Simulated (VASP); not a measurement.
# Settings for Tl: density of states

Tl, Im-3m (no. 229), 1 atom in the cell. AM05; PAW potentials Tl_d (PBE set). VASP 6.6.1.

Wanted: density of states by 0.5 eV bins within 8 %; centre of the states within 12 eV below the valence top within 0.03 eV; states at the Fermi level within 8 %.

What the run is for: density of states; Accuracy asked: standard; k mesh of the density: 11 × 11 × 11.

POSCAR:
```
Tl
1.0
   -1.9559951735      1.9559951735      1.9559951735
    1.9559951735     -1.9559951735      1.9559951735
    1.9559951735      1.9559951735     -1.9559951735
Tl
1
Direct
    0.0000000000      0.0000000000      0.0000000000
```

The series start from Plane-wave cutoff (eV): 270; k-point mesh: 13 × 13 × 13; Energy points (NEDOS): 2001; Occupations for the DOS: ISMEAR=-5; Electronic threshold (eV): 1e-6; Precision mode (PREC): Accurate. Each series keeps the choices made before it, and each single choice may use up half of a tolerance. Times cover all steps of a run.

## Plane-wave cutoff (eV)

| Plane-wave cutoff (eV) | Density of states by 0.5 eV bins, largest deviation against the largest value | Centre of the states within 12 eV below the valence top (eV) | States at the Fermi level (states/eV/atom) | Time (s) |
|---|---|---|---|---|
| 190 | 4.2 % | -9.911 | 0.4599 | 6.0 |
| 240 | 0.73 % | -9.757 | 0.4574 | 9.3 |
| 270 | 0.62 % | -9.759 | 0.4574 | 9.6 |
| 310 | 0.3 % | -9.768 | 0.4574 | 11 |
| 380 | 0.044 % | -9.795 | 0.4572 | 12 |
| 480 (reference) | 0 % | -9.796 | 0.4571 | 14 |

Chosen: 380, the loosest value from which every tighter one stays within half of the tolerance.

## k-point mesh

| k-point mesh | Density of states by 0.5 eV bins, largest deviation against the largest value | Centre of the states within 12 eV below the valence top (eV) | States at the Fermi level (states/eV/atom) | Time (s) |
|---|---|---|---|---|
| 6 × 6 × 6 | 28 % | -9.737 | 0.5966 | 8.9 |
| 7 × 7 × 7 | 24 % | -9.841 | 0.4935 | 8.8 |
| 9 × 9 × 9 | 17 % | -9.793 | 0.4468 | 9.7 |
| 11 × 11 × 11 | 12 % | -9.831 | 0.4567 | 11 |
| 13 × 13 × 13 | 8.7 % | -9.795 | 0.4572 | 12 |
| 16 × 16 × 16 | 5.2 % | -9.799 | 0.4337 | 18 |
| 19 × 19 × 19 | 2.8 % | -9.819 | 0.4425 | 22 |
| 23 × 23 × 23 | 1.3 % | -9.848 | 0.4419 | 30 |
| 29 × 29 × 29 (reference) | 0 % | -9.851 | 0.454 | 56 |

Chosen: 23 × 23 × 23.

## Energy points (NEDOS)

| Energy points (NEDOS) | Density of states by 0.5 eV bins, largest deviation against the largest value | Centre of the states within 12 eV below the valence top (eV) | States at the Fermi level (states/eV/atom) | Time (s) |
|---|---|---|---|---|
| 301 | 0.43 % | -10.215 | 0.4424 | 32 |
| 501 | 0.19 % | -10.063 | 0.4441 | 33 |
| 1001 | 0.32 % | -10.016 | 0.4426 | 32 |
| 2001 | 0.25 % | -9.848 | 0.4419 | 30 |
| 4001 (reference) | 0 % | -9.786 | 0.4416 | 33 |

Chosen: 4001; the next looser run is off by more than half of the tolerance, so convergence isn't shown beyond this value.

## Occupations for the DOS

| Occupations for the DOS | Density of states by 0.5 eV bins, largest deviation against the largest value | Centre of the states within 12 eV below the valence top (eV) | States at the Fermi level (states/eV/atom) | Time (s) |
|---|---|---|---|---|
| ISMEAR=-5 | 0 % | -9.786 | 0.4416 | 33 |
| ISMEAR=-4 | 0 % | -9.786 | 0.4416 | 31 |
| ISMEAR=0 SIGMA=0.05 | 6.5 % | -9.736 | 0.4304 | 25 |
| ISMEAR=0 SIGMA=0.1 | 4.9 % | -9.742 | 0.4902 | 24 |
| ISMEAR=-15 SIGMA=0.025 | 0.029 % | -9.786 | 0.4416 | 34 |
| ISMEAR=1 SIGMA=0.1 | 6 % | -9.760 | 0.4682 | 25 |

Chosen: ISMEAR=-5; no other choice that stays within half of the tolerance saves 30 % of the time.

## Electronic threshold (eV)

| Electronic threshold (eV) | Density of states by 0.5 eV bins, largest deviation against the largest value | Centre of the states within 12 eV below the valence top (eV) | States at the Fermi level (states/eV/atom) | Time (s) |
|---|---|---|---|---|
| 0.001 | 0.087 % | -9.799 | 0.4415 | 30 |
| 0.0001 | 0.2 % | -9.781 | 0.4415 | 30 |
| 1e-5 | 0.2 % | -9.780 | 0.4415 | 30 |
| 1e-6 (reference) | 0 % | -9.786 | 0.4416 | 33 |

Chosen: 0.001.

## Precision mode (PREC)

| Precision mode (PREC) | Density of states by 0.5 eV bins, largest deviation against the largest value | Centre of the states within 12 eV below the valence top (eV) | States at the Fermi level (states/eV/atom) | Time (s) |
|---|---|---|---|---|
| Normal | 0.014 % | -9.793 | 0.4415 | 19 |
| Accurate (reference) | 0 % | -9.799 | 0.4415 | 30 |

Chosen: Normal.

## All choices together

| Input | Density of states by 0.5 eV bins, largest deviation against the largest value | Centre of the states within 12 eV below the valence top (eV) | States at the Fermi level (states/eV/atom) | Time (s) |
|---|---|---|---|---|
| defaults for smearing, thresholds and mesh (naive) | 150 % | -9.712 | 1.631 | 6.0 |
| chosen settings | 1.4 % | -9.793 | 0.4415 | 19 |
| reference settings throughout | 0 % | -9.776 | 0.4538 | 65 |

The chosen settings stay within the tolerance of the reference run, but the reference itself isn't shown to be converged in: Energy points (NEDOS).

## The input

INCAR.step1:
```
SYSTEM = Tl
  GGA = AM
  ISMEAR = 1
  SIGMA = 0.1
  LWAVE = .FALSE.
  LCHARG = .TRUE.
  NBANDS = 20
  PREC = Normal
  LASPH = .TRUE.
  LREAL = .FALSE.
  ALGO = Normal
  EDIFF = 0.001
  NELM = 120
  GGA_COMPAT = .FALSE.
  ENCUT = 380
```

INCAR.step2, as INCAR.step1 but for:
```
- ISMEAR = 1
- SIGMA = 0.1
- LCHARG = .TRUE.
+ ISMEAR = -5
+ LCHARG = .FALSE.
+ NEDOS = 4001
+ LORBIT = 11
+ EMIN = -11.0044
+ EMAX = 13.9956
+ ICHARG = 11
```

KPOINTS.step1:
```
k-points
0
Gamma
  11 11 11
```

KPOINTS.step2:
```
Automatic mesh
0
Gamma
  23 23 23
  0 0 0
```

Commands (each step's output is kept before the next begins):
```
cat potpaw_PBE.64/Tl_d/POTCAR > POTCAR
cp INCAR.step1 INCAR
cp KPOINTS.step1 KPOINTS
mpirun -np 1 vasp_std > vasp.out
cp INCAR.step2 INCAR
cp KPOINTS.step2 KPOINTS
mpirun -np 1 vasp_std > vasp.out
```

The chosen input took VASP 6.6.1 19 s on 1 core (Intel Xeon 6975P-C (Granite Rapids)), a shared host.

## An input that fails: broadening that wipes out the structure, with further changes

It runs to its end, but against the unchanged starting input it is off by 19 % in the density of states by 0.5 eV bins, 0.154 eV in the centre of the states within 12 eV below the valence top, 8.9 % in the states at the Fermi level.

Changes against the starting input:
```
(step 2)
- ISMEAR = -5
- NELM = 120
+ ISMEAR = 0
+ NELM = 72
+ SIGMA = 0.5
```
